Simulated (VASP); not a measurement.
# Al2Cu6Cl in VASP: notebook

The runs below take Al2Cu6Cl through single point, with PBE+D3(BJ).

All numbers are computed with VASP 6.6.1; they aren't measurements. Logs are shortened: lines on timing, memory, paths and dates and some standing lists are left out, and cuts for length are marked.

**1. The cell of the first run**

The cell holds a slab with vacuum, 9 atoms: a = 3.624 Å, b = 3.624 Å, c = 22.866 Å, α = 90.00°, β = 90.00°, γ = 90.00°.

**2. Single point, PBE+D3(BJ)**

INCAR reads:

```
SYSTEM = Al2Cu6Cl
PREC = Accurate
ENCUT = 520
EDIFF = 1E-6
ISMEAR = 0
SIGMA = 0.1
LREAL = .FALSE.
LASPH = .TRUE.
NELM = 120
ALGO = Normal
ISIF = 2
LWAVE = .FALSE.
LCHARG = .FALSE.
LDIPOL = .TRUE.
IDIPOL = 3
DIPOL = 0.5 0.5 0.322
GGA = PE
IVDW = 12
NBANDS = 50
GGA_COMPAT = .FALSE.
NELMDL = -8
```

KPOINTS reads:

```
Automatic mesh
0
G
  7 7 1
  0 0 0
```

POSCAR reads:

```
Al2Cu6Cl
1.0
    3.6239330639      0.0000000000      0.0000000000
    0.0000000000      3.6239330639      0.0000000000
    0.0000000000      0.0000000000     22.8658970309
Cu Al Cl
6 2 1
Direct
    0.5000000000      0.0000000000      0.1749330015
    0.0000000000      0.5000000000      0.1749330015
    0.5000000000      0.5000000000      0.2541761875
    0.5000000000      0.0000000000      0.3332094756
    0.0000000000      0.5000000000      0.3332094756
    0.5000000000      0.5000000000      0.4111126115
    0.0000000000      0.0000000000      0.2541761875
    0.0000000000      0.0000000000      0.4139744449
    0.2500000000      0.3750000000      0.5495475211
```

Potentials or basis: VASP PAW PBE potentials, release 64 (Cu, Al, Cl).

Run with:

```sh
$ cat potpaw_PBE.64/Cu/POTCAR potpaw_PBE.64/Al/POTCAR potpaw_PBE.64/Cl/POTCAR > POTCAR
$ mpirun -np 1 vasp_std > vasp.out
```

OUTCAR:

```text
SYSTEM = Al2Cu6Cl
   PREC = Accurate
   ENCUT = 520
   EDIFF = 1E-6
   ISMEAR = 0
   LREAL = .FALSE.
   LASPH = .TRUE.
   NELM = 120
   ISIF = 2
   GGA = PE
   IVDW = 12
   NELMDL = -8
 IVDW          = 12

 ion  position               nearest neighbor table
   1  0.500  0.000  0.175-   3 2.56   7 2.56   3 2.56   7 2.56   2 2.56   2 2.56   2 2.56   2 2.56

   2  0.000  0.500  0.175-   3 2.56   7 2.56   7 2.56   3 2.56   1 2.56   1 2.56   1 2.56   1 2.56

   3  0.500  0.500  0.254-   4 2.56   5 2.56   4 2.56   5 2.56   1 2.56   1 2.56   2 2.56   2 2.56
                             7 2.56   7 2.56   7 2.56   7 2.56
   4  0.500  0.000  0.333-   6 2.54   6 2.54   7 2.56   3 2.56   3 2.56   7 2.56   5 2.56   5 2.56
                             5 2.56   5 2.56   8 2.59   8 2.59
   5  0.000  0.500  0.333-   6 2.54   6 2.54   7 2.56   7 2.56   3 2.56   3 2.56   4 2.56   4 2.56
                             4 2.56   4 2.56   8 2.59   8 2.59
   6  0.500  0.500  0.411-   4 2.54   5 2.54   4 2.54   5 2.54   8 2.56   8 2.56   8 2.56   8 2.56

   7  0.000  0.000  0.254-   4 2.56   5 2.56   5 2.56   4 2.56   2 2.56   1 2.56   1 2.56   2 2.56
                             3 2.56   3 2.56   3 2.56   3 2.56
   8  0.000  0.000  0.414-   6 2.56   6 2.56   6 2.56   6 2.56   5 2.59   4 2.59   4 2.59   5 2.59

   9  0.250  0.375  0.550-

  LATTYP: Found a simple tetragonal cell.
 ALAT       =     3.6239330639
 C/A-ratio  =     6.3096907773

  Lattice vectors:

 A1 = (   3.6239330639,   0.0000000000,   0.0000000000)
 A2 = (   0.0000000000,   3.6239330639,   0.0000000000)
 A3 = (   0.0000000000,   0.0000000000,  22.8658970309)

Analysis of symmetry for initial positions (statically):
=====================================================================
 Subroutine PRICEL returns:
 Original cell was already a primitive cell.

 Routine SETGRP: Setting up the symmetry group for a
 simple tetragonal supercell.

 Subroutine GETGRP returns: Found  1 space group operations
 (whereof  1 operations were pure point group operations)
 out of a pool of 16 trial point group operations.

The static configuration has the point symmetry C_1 .

Analysis of symmetry for dynamics (positions and initial velocities):
=====================================================================
 Subroutine PRICEL returns:
 Original cell was already a primitive cell.

 Routine SETGRP: Setting up the symmetry group for a
 simple tetragonal supercell.

 Subroutine GETGRP returns: Found  1 space group operations
 (whereof  1 operations were pure point group operations)
 out of a pool of 16 trial point group operations.

The dynamic configuration has the point symmetry C_1 .

 Subroutine INISYM returns: Found  1 space group operations
 (whereof  1 operations are pure point group operations),
 and found     1 'primitive' translations

----------------------------------------------------------------------------------------

                                     Primitive cell

  volume of cell :     300.2953

  direct lattice vectors                    reciprocal lattice vectors
     3.623933064  0.000000000  0.000000000     0.275943287  0.000000000  0.000000000
     0.000000000  3.623933064  0.000000000     0.000000000  0.275943287  0.000000000
     0.000000000  0.000000000 22.865897031     0.000000000  0.000000000  0.043733250

  length of vectors
     3.623933064  3.623933064 22.865897031     0.275943287  0.275943287  0.043733250

  position of ions in fractional coordinates (direct lattice)
     0.500000000  0.000000000  0.174933002
     0.000000000  0.500000000  0.174933002
     0.500000000  0.500000000  0.254176188
     0.500000000  0.000000000  0.333209476
     0.000000000  0.500000000  0.333209476
     0.500000000  0.500000000  0.411112612
     0.000000000  0.000000000  0.254176188
     0.000000000  0.000000000  0.413974445
     0.250000000  0.375000000  0.549547521

  ion indices of the primitive-cell ions
   primitive index   ion index
                 1           1
                 2           2
                 3           3
                 4           4
                 5           5
                 6           6
                 7           7
                 8           8
                 9           9

----------------------------------------------------------------------------------------

 KPOINTS: Automatic mesh

Automatic generation of k-mesh.
 Grid dimensions read from file:
 generate k-points for:    7    7    1

 Generating k-lattice:

  Cartesian coordinates                     Fractional coordinates (reciprocal lattice)
     0.039420470  0.000000000  0.000000000     0.142857143  0.000000000  0.000000000
     0.000000000  0.039420470  0.000000000     0.000000000  0.142857143  0.000000000
     0.000000000  0.000000000  0.043733250     0.000000000  0.000000000  1.000000000

  Length of vectors
     0.039420470  0.039420470  0.043733250

  Shift w.r.t. Gamma in fractional coordinates (k-lattice)
     0.000000000  0.000000000  0.000000000

 Subroutine IBZKPT returns following result:
 ===========================================

 Found     25 irreducible k-points:

 Following reciprocal coordinates:
            Coordinates               Weight
  0.000000  0.000000  0.000000      1.000000
  0.142857  0.000000  0.000000      2.000000
  0.000000  0.142857  0.000000      2.000000
  0.285714  0.000000  0.000000      2.000000
  0.000000  0.285714  0.000000      2.000000
  0.428571  0.000000  0.000000      2.000000
[... 16 lines left out ...]
  0.285714  0.428571  0.000000      2.000000
  0.428571  0.428571  0.000000      2.000000
   k-points           NKPTS =     25   k-points in BZ     NKDIM =     25   number of bands    NBANDS=     50
   number of dos      NEDOS =    301   number of ions     NIONS =      9
   total plane-waves  NPLWV = 141120
   dimension x,y,z NGX =    28 NGY =   28 NGZ =  180
   dimension x,y,z NGXF=    56 NGYF=   56 NGZF=  360
   ions per type =               6   2   1
   NGX,Y,Z   is equivalent  to a cutoff of  12.84, 12.84, 13.09 a.u.
   NGXF,Y,Z  is equivalent  to a cutoff of  25.69, 25.69, 26.17 a.u.
 SYSTEM =  Al2Cu6Cl
   PREC   = accura    normal or accurate (medium, high low for compatibility)
   ISTART =      0    job   : 0-new  1-cont  2-samecut
   ICHARG =      2    charge: 1-file 2-atom 10-const
   ISPIN  =      1    spin polarized calculation?
   LNONCOLLINEAR =      F non collinear calculations
   LSORBIT =      F    spin-orbit coupling
   LASPH  =      T    aspherical Exc in radial PAW
   ENCUT  =  520.0 eV  38.22 Ry    6.18 a.u.   6.74  6.74 42.52*2*pi/ulx,y,z
   NELM   =    120;   NELMIN=  2; NELMDL= -8     # of ELM steps
   EDIFF  = 0.1E-05   stopping-criterion for ELM
   LREAL  =      F    real-space projection
   EDIFFG = 0.1E-04   stopping-criterion for IOM
   NSW    =      0    number of steps for IOM
   IBRION =     -1    ionic relax: 0-MD 1-quasi-New 2-CG
   NFREE  =      0    steps in history (QN), initial steepest desc. (CG)
   ISIF   =      2    stress and relaxation
   ISYM   =      2    0-nonsym 1-usesym 2-fastsym
   POTIM  = 0.5000    time-step for ionic-motion
   TEBEG  =    0.0;   TEEND  =   0.0 temperature during run
   PSTRESS=    0.0 pullay stress
   NELECT =      79.0000    total number of electrons
   NUPDOWN=      -1.0000    fix difference up-down
   EMIN   =  10.00;   EMAX   =-10.00  energy-range for DOS
   EFERMI =   0.00;   METHOD = LEGACY
   ISMEAR =     0;   SIGMA  =   0.10  broadening in eV -4-tet -1-fermi 0-gaus
   EFERMI_NEDOS =   21; number of points for ismear=-14 and -15
   IALGO  =     38    algorithm
   IMIX   =      4    mixing-type and parameters
     AMIX     =   0.40;   BMIX     =  1.00
     AMIX_MAG =   1.60;   BMIX_MAG =  1.00
  volume/ion in A,a.u.               =      33.37       225.17
  Fermi-wavevector in a.u.,A,eV,Ry     =   1.048981  1.982287 14.971325  1.100361
  Thomas-Fermi vector in A             =   2.183925
   LORBIT       =      0    0 simple, 1 ext, 2 COOP (PROOUT), +10 PAW based schemes
   GGA     = PE    functional components
   LHFCALC =     F    Hartree Fock is set to
   AEXX    =    0.0000 exact exchange contribution
   IVDW    =    12    specifies the selected vdW correction
   LEPSILON=     F    determine dielectric tensor
   LRPA    =     F    only Hartree local field effects (RPA)
 non-spin polarized calculation
 Gauss-broadening in eV      SIGMA  =   0.10
  energy-cutoff  :      520.00
  volume of cell :      300.30
 maximum number of plane-waves:      8133
   NGX = 13   NGY = 13   NGZ = 85

 dipolmoment           0.000000      0.000000     -0.069264 electrons x Angstroem

 number of electron      78.9999902 magnetization

 dipolmoment           0.000000      0.000000      0.250470 electrons x Angstroem

 Free energy of the ion-electron system (eV)
  ---------------------------------------------------
  ext. energy  EPLUGINS =         0.00000000
  ---------------------------------------------------
  free energy    TOTEN  =       -30.37726333 eV

  energy without entropy =      -30.33775171  energy(sigma->0) =      -30.35750752

 E-fermi :  -0.7923     XC(G=0):  -5.6011

 val. band max:       -0.8012147048   @ k =   0.0000   0.1429   0.0000
 cond. band min:      -0.7638027514   @ k =  -0.4286   0.2857   0.0000
 fundamental gap:      0.0374119534
 Fermi energy:        -0.7922929422

 k-point     1 :       0.0000    0.0000    0.0000
  band No.  band energies     occupation
      1     -13.6984      2.00000
      2     -10.8460      2.00000
      3      -9.1688      2.00000
      4      -6.7784      2.00000
      5      -5.9320      2.00000
      6      -5.5348      2.00000
[... 42 lines left out ...]
     49       4.8440      0.00000
     50       5.0616      0.00000
[... 1217 lines left out ...]
     49       3.8341      0.00000
     50       4.6222      0.00000

 [... further k-points ...]

------------------------ aborting loop because EDIFF is reached ----------------------------------------

 vacuum level on the upper side and lower side of the slab       (xc-potential included)         1.522        -1.817

 Edisp (eV)   -3.26407

 E8    (eV) :    -1.4547

  FORCE on cell =-STRESS in cart. coord.  units (eV):
  Direction    XX          YY          ZZ          XY          YZ          ZX
  --------------------------------------------------------------------------------------
  -------------------------------------------------------------------------------------
  Total      -2.41493    -2.68290    -4.80705    -0.22714    -0.21977    -0.03470
  in kB     -12.88447   -14.31419   -25.64726    -1.21189    -1.17257    -0.18515
  external pressure =      -17.62 kB  Pullay stress =        0.00 kB

 VOLUME and BASIS-vectors are now :
 -----------------------------------------------------------------------------
  energy-cutoff  :      520.00
  volume of cell :      300.30
      direct lattice vectors                 reciprocal lattice vectors
     3.623933064  0.000000000  0.000000000     0.275943287  0.000000000  0.000000000
     0.000000000  3.623933064  0.000000000     0.000000000  0.275943287  0.000000000
     0.000000000  0.000000000 22.865897031     0.000000000  0.000000000  0.043733250

 POSITION                                       TOTAL-FORCE (eV/Angst)
 -----------------------------------------------------------------------------------
      1.81197      0.00000      4.00000        -0.002278      0.003572      0.143832
      0.00000      1.81197      4.00000         0.005484     -0.001272      0.148422
      1.81197      1.81197      5.81197         0.011450      0.009498     -0.054422
      1.81197      0.00000      7.61913        -0.047670      0.012671      0.121750
      0.00000      1.81197      7.61913         0.012748     -0.030820      0.096026
      1.81197      1.81197      9.40046        -0.058294     -0.021235      0.484281
      0.00000      0.00000      5.81197        -0.000666     -0.000882     -0.342345
      0.00000      0.00000      9.46590         0.094104      0.096430      0.735122
      0.90598      1.35897     12.56590        -0.014880     -0.067962     -1.332666
 -----------------------------------------------------------------------------------
    total drift:                               -0.000085     -0.000045     -0.001787

  FREE ENERGIE OF THE ION-ELECTRON SYSTEM (eV)
  ---------------------------------------------------
  free  energy   TOTEN  =       -33.6413354903 eV

  energy  without entropy=      -33.6018238773  energy(sigma->0) =      -33.62157968

 vacuum level on the upper side and lower side of the slab         7.112         3.707
```

Wall time 28 min (1 thread of Oxide Virtual Turin-like, shared host); peak memory 0.51 GiB.

Results:

| Quantity | Value |
| --- | --- |
| Free energy | -33.6413 eV |
| Largest force | 1.334 eV/Å |
| Band gap on the k mesh | zero (an odd number of electrons rules out a gap without spin polarisation) |
| Dispersion energy per atom | -0.363 eV |

Forces on the atoms (eV/Å):
```
Cu  -0.002  0.004  0.144
Cu   0.005 -0.001  0.148
Cu   0.011  0.009 -0.054
Cu  -0.048  0.013  0.122
Cu   0.013 -0.031  0.096
Cu  -0.058 -0.021  0.484
Al  -0.001 -0.001 -0.342
Al   0.094  0.096  0.735
Cl  -0.015 -0.068 -1.333
```

(Continued in part 2 of 2.)

The gap in the log of VASP goes by the Fermi energy; the results here count the filled bands.